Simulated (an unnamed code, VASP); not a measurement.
# SiO2: VASP beside the unnamed code, part 2 of 2

One calculation is typed for both programs; each brings its own data sets. How far apart do they land? Of the first pair: The two relaxations start from unlike cells of this crystal (the structure described is the unnamed code's start), so only their ends are compared.

VASP 6.6.1 and the unnamed code.

So far: The structure; VASP: relaxation of cell and atoms, LDA.

**3. The unnamed code: relaxation of cell and atoms, LDA**

Level of this step: the unnamed code beside VASP: Kohn-Sham DFT, plane waves, LDA (unnamed code).

The unnamed code runs on its PAW soft_1 files.

Its own start cell and the same functional (in two slightly different forms), mesh and smearing now go to the unnamed code, which takes its cutoff from its data sets.

File input.yaml:

```yaml
crystal:
  lattice:
    - [4.9019, 0.0, 0.0]
    - [-2.45095, 4.2451699268, 0.0]
    - [0.0, 0.0, 5.3988]
  atoms:
    - { symbol: Si, position: [0.4673, 0.0, 0.3333333333] }
    - { symbol: Si, position: [0.0, 0.4673, 0.6666666667] }
    - { symbol: Si, position: [0.5327, 0.5327, 0.0] }
    - { symbol: O, position: [0.413, 0.2711, 0.2172] }
    - { symbol: O, position: [0.7289, 0.1419, 0.5505333333] }
    - { symbol: O, position: [0.8581, 0.587, 0.8838666667] }
    - { symbol: O, position: [0.2711, 0.413, 0.7828] }
    - { symbol: O, position: [0.1419, 0.7289, 0.4494666667] }
    - { symbol: O, position: [0.587, 0.8581, 0.1161333333] }
kpoints:
  mp_grid: { grid: [6, 6, 5] }
scf:
  occupations: { method: fermi_dirac, width: 0.05 }
hamiltonian:
  xc: lda
  pseudopotentials: { kind: paw, paw: { folder: soft_1 }, xc_functional: pbe }
relax:
  f_tol: 0.01
  max_steps: 60
  cell: { stress_tol: 0.02 }
output:
  forces: true
  stress: true
```

Launch:

```console
$ dft run input.yaml --threads 4 --pin off --max-ram 16384MiB --backend cpu --events-out ev --progress --plain --runs-dir out
```

Numbers of over 12 decimals in the logs are rounded to 6 here.

What it wrote:

```text
Engine: dft, x86_64-unknown-linux-gnu
Pseudopotentials: kind: paw
Pseudopotential: Si, paw, valence charge 4, recommended cutoff 420 eV (normal), soft_1/Si.paw
Pseudopotential: O, paw, valence charge 6, recommended cutoff 420 eV (normal), soft_1/O.paw
Functional definition: SPW92
  exchange = slater_x
  correlation = pw_c
Crystal: 9 atoms, lattice volume = 112.346 Å³
Basis set: ecut = 420 eV, 2197 PW (Γ)
Bands: 33, of which v1, the nominal top of the filled ones, is band 24 counted from 1 (23 counted from 0)
Symmetry: 6 space group operations
Space group: P3121 (ITA 152), of the structure as read, at distance tolerance 4.8e-5 Å
k-points: 27 of 180 (time reversal used)
Non-local potential: Si, projectors of the file, l = 0: 2, l = 1: 2, l = 2: 1
Non-local potential: O, projectors of the file, l = 0: 2, l = 1: 2, l = 2: 1
PAW form: soft (Blöchl's): semilocal exchange-correlation on the pseudo side does not see the compensation charge
PAW frozen core: Si, regenerated for the run's functional, and the local potential with it (the file was generated under x = pbe(κ = 0.804, μ = 0.219515), c = pbe(β = 0.066725))
PAW frozen core: O, regenerated for the run's functional, and the local potential with it (the file was generated under x = pbe(κ = 0.804, μ = 0.219515), c = pbe(β = 0.066725))
PAW one-centre angular grid: Si, 110 points (default); XC on 64 Gauss nodes
PAW one-centre angular grid: O, 110 points (default); XC on 64 Gauss nodes
Initial density: superposition of atomic densities (chi_scale 0.1, normalization cell, long waves kept (reshape's long-wave potential 0.01 eV rms))
Initial wavefunctions: pseudopotential atomic-orbital guess
Functional: x = slater, c = lda
SCF iter   1: F=—  HF=-5172.917955 eV  |F-HF|=—  |Δ(HF+E_count)|=         —  Δρ=1.26e-1  dr2=1.58e1  ethr=3.10e-3  ⟨swp⟩=6.8  Hψ=4666  notcnv=0  defer=13
preconditioner: auto → Resta (q_TF=auto, 2.368 Å⁻¹)  ε∞=2.8  [insulator: Δε(μ)=7.228 eV  Ē_g=17.981 eV  σ=0.050 eV  W_gap=1.00  n_scr=22 (ndim 8)  ℏωp=24.3 eV  f_vac=0.003  D(μ)=0.00/eV (n_scr^D=0)  ε∞_Penn≈2.8]
SCF iter   2: F=—  HF=-5168.434483 eV  |F-HF|=—  |Δ(HF+E_count)|=    4.48e0  Δρ=4.30e-2  dr2=8.57e-1  ethr=3.10e-3  ⟨swp⟩=3.3  Hψ=2158  notcnv=0  defer=70
SCF iter   3: F=—  HF=-5168.248655 eV  |F-HF|=—  |Δ(HF+E_count)|=   1.86e-1  Δρ=2.05e-2  dr2=2.63e-1  ethr=1.79e-3  ⟨swp⟩=2.0  Hψ=992  notcnv=0  defer=70
SCF iter   4: F=—  HF=-5168.189170 eV  |F-HF|=—  |Δ(HF+E_count)|=   5.95e-2  Δρ=1.39e-3  dr2=1.60e-3  ethr=5.48e-4  ⟨swp⟩=3.3  Hψ=1643  notcnv=0  defer=70
SCF iter   5: F=—  HF=-5168.190177 eV  |F-HF|=—  |Δ(HF+E_count)|=   1.01e-3  Δρ=2.33e-4  dr2=1.01e-4  ethr=3.34e-6  ⟨swp⟩=2.2  Hψ=1308  notcnv=0  defer=70
SCF iter   6: F=—  HF=-5168.190204 eV  |F-HF|=—  |Δ(HF+E_count)|=   2.70e-5  Δρ=6.14e-5  dr2=7.21e-6  ethr=2.10e-7  ⟨swp⟩=2.4  Hψ=1362  notcnv=0  defer=70
SCF iter   7: F=—  HF=-5168.190205 eV  |F-HF|=—  |Δ(HF+E_count)|=   1.85e-6  Δρ=8.51e-6  dr2=7.96e-8  ethr=2.08e-10  ⟨swp⟩=4.3  Hψ=4301  notcnv=0
SCF iter   8: F=-5168.190205 eV  HF=-5168.190205 eV  |F-HF|=1.18e-9  |Δ(HF+E_count)|=   6.17e-8  Δρ=1.26e-6  dr2=1.94e-9  ethr=1.66e-10  ⟨swp⟩=2.1  Hψ=3182  notcnv=0
SCF 1 converged in 8 iterations: F = -5168.190205 eV  dr2 = 1.94e-9
  greatest PAW one-centre occupation: 0.855 electrons in one spin orbital (limit 2), on the O atom at site 8 (counted from 0), in its partial waves of l = 0
relax step   1: F+E_penalty+E_count = -5168.19020543 eV  Δ(F+E_penalty+E_count) = +0.000e0 eV  max|allowed force component| = 1.275e-1 eV/Å  Δτ_max = 0.0000 Å  P = -0.810 GPa  Ω = 112.346 Å³  (8 SCF iters, dr2 threshold 1.00e-7 eV, accepted)
[...]
relax step   5: F+E_penalty+E_count = -5168.20243398 eV  Δ(F+E_penalty+E_count) = +2.343e-4 eV  max|allowed force component| = 6.052e-4 eV/Å  Δτ_max = 0.0023 Å  P = +0.004 GPa  Ω = 110.293 Å³  energy of the carried Pulay correction = +6.991e-3 eV  (5 SCF iters, dr2 threshold 7.49e-9 eV, accepted)
[...]
relax step   6: F+E_penalty+E_count = -5168.19619051 eV  Δ(F+E_penalty+E_count) = +6.243e-3 eV  max|allowed force component| = 5.786e-4 eV/Å  Δτ_max = 0.0000 Å  P = -0.093 GPa  Ω = 110.293 Å³  stress off target by 9.79e-2 GPa  SCF on the basis re-selected at this cell (its energy is not comparable with the rows above)  (5 SCF iters)
[...]
relax step   7: F+E_penalty+E_count = -5168.19709496 eV  Δ(F+E_penalty+E_count) = -9.045e-4 eV  max|allowed force component| = 9.783e-4 eV/Å  Δτ_max = 0.0041 Å  P = -0.009 GPa  Ω = 110.052 Å³  energy of the carried Pulay correction = +8.241e-4 eV  (5 SCF iters, dr2 threshold 2.39e-8 eV, accepted)
[...]
relax step   8: F+E_penalty+E_count = -5168.19632411 eV  Δ(F+E_penalty+E_count) = +7.709e-4 eV  max|allowed force component| = 9.704e-4 eV/Å  Δτ_max = 0.0000 Å  P = -0.015 GPa  Ω = 110.052 Å³  stress off target by 1.60e-2 GPa  SCF on the basis re-selected at this cell (its energy is not comparable with the rows above)  (5 SCF iters)
basis re-selected at this cell: Δ(F+E_penalty+E_count) = +7.709e-4 eV, ΔP = -0.006 GPa vs the last step (what re-selecting the basis moved, of the pressure what is left beyond the Pulay correction that the steps carried, after the strain that the cell walked since its last selection, with what the two solves' SCF thresholds leave and, on support functions, any second-order correction that the steps lacked; it is no m [...]
SCF converged after 5 iterations
Free energy (F): -5168.196324 eV
Harris-Foulkes:  -5168.196324 eV  (|F-HF|=0.00e0)
Internal energy: -5168.196324 eV  (E = F + TS)
E sigma→0 (E₀):  -5168.196324 eV
Fermi energy:    5.431022 eV
--- Per-component energies (eV) ---
  E_band       = -207.249064
  E_kinetic    = 1161.225739
  E_local      = -2859.058770  (includes V_loc(G=0)·N_el)
  E_nonlocal   = 396.993880
  E_hartree    = 1033.855849
  E_xc         = -593.376269
  E_vxc        = -691.371175  (∫ρ·V_xc dr)
  E_paw        = -2373.625132  (= ΣΔE_a)
  E_vpaw       = -282.755553  (= ΣTr[D̂ρ^β])
  E_aug_tail   = 0.005139  (compensation charges beyond the density's cutoff)
  E_ewald      = -1935.051281
  E_core_change = 0.834521  (= ΣΔE_core)
  E_smearing   = -0.000000  (= −TS)
  E_closure    = 0.000000  (closes the sum)
  Σ components = -5168.196324   (vs F -5168.196324, Δ=0.00e0)
--- Forces (eV/Å), atoms counted from 1 ---
  atom   1  Si    -0.00097038     0.00000000     0.00000000
  atom   2  Si     0.00048519    -0.00084038     0.00000000
  atom   3  Si     0.00048519     0.00084038    -0.00000000
  atom   4  O     -0.00017257    -0.00041059     0.00028939
  atom   5  O      0.00044186     0.00005585     0.00028939
  atom   6  O     -0.00026930     0.00035474     0.00028939
  atom   7  O     -0.00026930    -0.00035474    -0.00028939
  atom   8  O     -0.00017257     0.00041059    -0.00028939
  atom   9  O      0.00044186    -0.00005585    -0.00028939
  max |Σ_I F_I| component: 4.58e-17 eV/Å
--- Stress (GPa, compression-positive) ---
       -0.016015      -0.000000      -0.000000
        0.000000      -0.016015       0.000000
       -0.000000       0.000000      -0.013781
  P = ⅓ Tr σ = -0.0153 GPa (-0.153 kbar)
--- Relaxed structure (6 steps of the walk, 6 accepted, 2 SCFs on fresh bases) ---
  F+E_penalty+E_count = -5168.19632411 eV   max|allowed force component| = 9.704e-4 eV/Å   (the final SCF, on the basis selected at the relaxed cell)
  cell:  # Å, volume = 110.0521 Å³
    - [4.866481, 0, -4.836583414623287e-18]
    - [-2.433241, 4.214497, 2.4182917073116436e-18]
    - [-5.326862347029079e-18, 0, 5.365839]
  atoms:
    - { symbol: Si, position: [0.464690, 0, 0.333333] }
    - { symbol: Si, position: [7.297349429024963e-19, 0.464690, 0.666667] }
    - { symbol: Si, position: [0.535310, 0.535310, 0] }
    - { symbol: O, position: [0.411115, 0.276271, 0.221327] }
    - { symbol: O, position: [0.723729, 0.134844, 0.554660] }
    - { symbol: O, position: [0.865156, 0.588885, 0.887994] }
    - { symbol: O, position: [0.276271, 0.411115, 0.778673] }
    - { symbol: O, position: [0.134844, 0.723729, 0.445340] }
    - { symbol: O, position: [0.588885, 0.865156, 0.112006] }
```

Wall time 7.5 s (4 threads of Intel Xeon 6975P-C (Granite Rapids), shared host); peak memory 0.45 GiB.

In the SCF lines HF is the Harris–Foulkes energy and dr2 the Hartree energy of the density residual, in eV; the loop may stop once dr2 is under the threshold and the program's other checks hold. Hψ counts applications of the Hamiltonian.

**4. Differences**

Known differences besides the potentials themselves: the cutoff is 420 eV in the unnamed code and 600 eV in VASP; VASP's log shows a relativistic correction to its local exchange, the unnamed code's none; the unnamed code adds a Pulay correction to the stress that steers its cell, VASP none. Total energies have different zeros and are not compared.

Both answers:

```tsv
quantity	unnamed code	VASP	difference
volume (Å³)	110.05	109.70	+0.33 %
edge a after relaxation, in the typed setting (Å)	4.867	4.859	+0.15 %
edge c after relaxation, in the typed setting (Å)	5.366	5.365	+0.02 %
```

**5. VASP: relaxation of cell and atoms, PBE with D4**

The relaxed volume is the usual yardstick between codes: in a stiff, nearly cubic crystal its relative difference is about their pressure difference at one cell divided by the bulk modulus.

File INCAR:

```
SYSTEM = SiO2
PREC = Accurate
ENCUT = 600
EDIFF = 1E-07
NELM = 120
ISMEAR = -1
SIGMA = 0.05
LREAL = .FALSE.
ALGO = Normal
GGA = PE
IVDW = 13
NBANDS = 33
LORBIT = 11
LWAVE = .FALSE.
LCHARG = .FALSE.
ISIF = 3
IBRION = 2
NSW = 80
EDIFFG = -0.005
LASPH = .TRUE.
GGA_COMPAT = .FALSE.
NELMIN = 4
EFERMI = MIDGAP
KPAR = 2
```

File POSCAR:

```
SiO2
1.0
    4.9019000000      0.0000000000      0.0000000000
   -2.4509500000      4.2451700000      0.0000000000
    0.0000000000      0.0000000000      5.3988000000
Si O
3 6
Direct
    0.4672999950      0.9999999811      0.3333333333
    0.9999999748      0.4673000013      0.6666666667
    0.5326999546      0.5326999609      0.0000000000
    0.4129999859      0.2711000153      0.2171999333
    0.7288999406      0.1418999580      0.5505332667
    0.8580999979      0.5869999700      0.8838666000
    0.2711000090      0.4129999922      0.7828000667
    0.1418999517      0.7288999469      0.4494667333
    0.5869999637      0.8581000042      0.1161334000
```

File KPOINTS:

```
Automatic mesh
0
Gamma
6 6 5
0 0 0
```

Potentials, in the order of the species: Si and O (PBE family, release 64).

Launch:

```console
$ mpirun -np 2 vasp_std
```

What it wrote:

```text
[banner, memory and clock lines left out]
running    2 mpi-ranks, on    1 nodes
[...]
LDA part: xc-table for (Slater+PW92), standard interpolation
 POSCAR, INCAR and KPOINTS ok, starting setup
[...]
entering main loop
       N       E                     dE             d eps       ncg     rms          rms(c)
DAV:   1     0.308949395982E+03    0.30895E+03   -0.27510E+04  1782   0.151E+03
DAV:   2    -0.602378861501E+02   -0.36919E+03   -0.35764E+03  2318   0.327E+02
DAV:   3    -0.803096116450E+02   -0.20072E+02   -0.19992E+02  2236   0.806E+01
DAV:   4    -0.805334121484E+02   -0.22380E+00   -0.22359E+00  2235   0.950E+00
[...]
DAV:  13    -0.710531256101E+02   -0.23408E-05   -0.79021E-06  2228   0.158E-02    0.414E-03
DAV:  14    -0.710531261588E+02   -0.54866E-06   -0.63747E-07  2156   0.448E-03    0.105E-03
DAV:  15    -0.710531261791E+02   -0.20305E-07   -0.28624E-08  1596   0.997E-04
   1 F= -.72612315E+02 E0= -.72612315E+02  d E =-.726123E+02
[... from here on, the cycles between the ionic steps are left out ...]
   2 F= -.72574630E+02 E0= -.72574630E+02  d E =0.376854E-01
   3 F= -.72650301E+02 E0= -.72650301E+02  d E =-.379864E-01
  33 F= -.72652888E+02 E0= -.72652888E+02  d E =-.236857E-03
  34 F= -.72652930E+02 E0= -.72652930E+02  d E =-.421758E-04
  35 F= -.72653016E+02 E0= -.72653016E+02  d E =-.128361E-03
  36 F= -.72652965E+02 E0= -.72652965E+02  d E =-.776751E-04
  37 F= -.72653032E+02 E0= -.72653032E+02  d E =-.144681E-03
  38 F= -.72653081E+02 E0= -.72653081E+02  d E =-.489512E-04
  39 F= -.72653158E+02 E0= -.72653158E+02  d E =-.125766E-03
  40 F= -.72653214E+02 E0= -.72653214E+02  d E =-.557055E-04
  41 F= -.72653214E+02 E0= -.72653214E+02  d E =-.559047E-04
  42 F= -.72653228E+02 E0= -.72653228E+02  d E =-.135307E-04
  43 F= -.72653230E+02 E0= -.72653230E+02  d E =-.162229E-04
  44 F= -.72653232E+02 E0= -.72653232E+02  d E =-.182933E-04
[...]
reached required accuracy - stopping structural energy minimisation
```

From OUTCAR (step 5):

```text
  Edisp (eV):   -1.55133

  Total       0.01806     0.01806     0.03984     0.00000     0.00000     0.00000
  in kB       0.25588     0.25588     0.56459     0.00000     0.00000     0.00000
  external pressure =        0.36 kB  Pullay stress =        0.00 kB

 POSITION                                       TOTAL-FORCE (eV/Angst)
 -----------------------------------------------------------------------------------
     -0.17166      4.25130      1.80569         0.004199     -0.000000      0.000000
      3.76756      1.97699      3.61139        -0.002099      0.003636     -0.000000
      1.31307      2.27431      0.00000        -0.002099     -0.003636     -0.000000
      1.33786      1.16994      1.19612        -0.002927      0.000703      0.000929
      3.22685      0.57365      3.00181         0.000854     -0.002886      0.000929
      2.79876      2.50771      4.80750         0.002072      0.002183      0.000929
      0.34427      1.74359      4.22096         0.002072     -0.002183     -0.000929
     -1.11663      3.08136      2.41527        -0.002927     -0.000703     -0.000929
      0.77236      3.67765      0.60958         0.000854      0.002886     -0.000929
 -----------------------------------------------------------------------------------
    total drift:                                0.000579      0.000597      0.000000

  FREE ENERGIE OF THE ION-ELECTRON SYSTEM (eV)
  ---------------------------------------------------
  free  energy   TOTEN  =       -72.6532322755 eV

  energy  without entropy=      -72.6532322755  energy(sigma->0) =      -72.65323228

[... 2 parts as in an earlier step ...]

[... 2 further parts left out ...]
[key lines of the parts left out:]
E-fermi :   4.0357
```

**6. The unnamed code: relaxation of cell and atoms, PBE with D4**

The same cell, functional, mesh and smearing now go to the unnamed code, which takes its cutoff from its data sets.

The cell is taken from a series of runs on this material, whose earlier steps may have relaxed, scaled, displaced or heated it; both programs get it as it stands.

Edit input.yaml of step 3 so:

```diff
@@ -20,4 +20,5 @@
 hamiltonian:
-  xc: lda
-  pseudopotentials: { kind: paw, paw: { folder: soft_1 }, xc_functional: pbe }
+  xc: pbe
+  pseudopotentials: { kind: paw, paw: { folder: soft_1 } }
+  dispersion: d4
 relax:
```

Launch:

```console
$ dft run input.yaml --threads 4 --pin off --max-ram 16384MiB --backend cpu --events-out ev --progress --plain --runs-dir out
```

What it wrote:

```text
[...]
Crystal: 9 atoms, lattice volume = 112.346 Å³
Basis set: ecut = 420 eV, 2197 PW (Γ), exchange–correlation on 72×72×80 points (8 copies of the dense FFT grid, shifted against one another)
Bands: 33, of which v1, the nominal top of the filled ones, is band 24 counted from 1 (23 counted from 0)
Symmetry: 6 space group operations
[...]
k-points: 27 of 180 (time reversal used)
[...]
- { symbol: Si, position: [-2.8127882033579987e-17, 0.465805, 0.666667] }
    - { symbol: Si, position: [0.534195, 0.534195, 0] }
    - { symbol: O, position: [0.410102, 0.274227, 0.220291] }
    - { symbol: O, position: [0.725773, 0.135875, 0.553625] }
    - { symbol: O, position: [0.864125, 0.589898, 0.886958] }
    - { symbol: O, position: [0.274227, 0.410102, 0.779709] }
    - { symbol: O, position: [0.135875, 0.725773, 0.446375] }
    - { symbol: O, position: [0.589898, 0.864125, 0.113042] }
[key lines of the parts left out:]
SCF converged after 5 iterations
Free energy (F): -5323.767528 eV
Fermi energy:    5.505134 eV
P = ⅓ Tr σ = 0.0051 GPa (0.051 kbar)
```

Wall time 8.4 s (4 threads of Intel Xeon 6975P-C (Granite Rapids), shared host); peak memory 0.47 GiB.

**7. Comparison**

Both answers:

```tsv
quantity	unnamed code	VASP	difference
volume (Å³)	113.41	113.05	+0.31 %
edge a after relaxation, in the typed setting (Å)	4.914	4.909	+0.11 %
edge c after relaxation, in the typed setting (Å)	5.422	5.417	+0.09 %
```

**8. Summary of results**

- difference in volume (relaxation of cell and atoms, LDA): 0.33 %
- difference in volume (relaxation of cell and atoms, PBE with D4): 0.31 %

**Reading.** The difference in volume is 0.33 % (relaxation of cell and atoms, LDA), within the 1.2 % picked in this series as the mark of a large difference, as far as the stopping tolerances let one tell. How closely two codes agree says nothing of how well the functional describes the real material.

[Lines on the potential files, build, host, timing and source positions are cut from VASP's logs without a mark.]

[Logs are printed without paths, hosts, clocks, repeated set-up lines and the standing remarks that a program may print on its own settings, such as how far it seeks lower states.]

[Hosts, paths, dates, database ids (printed as entryN), source tags and the programs' standing remarks are cut or masked in the printed files.]

[VASP runs that did not converge can be left out without a line of their own.]
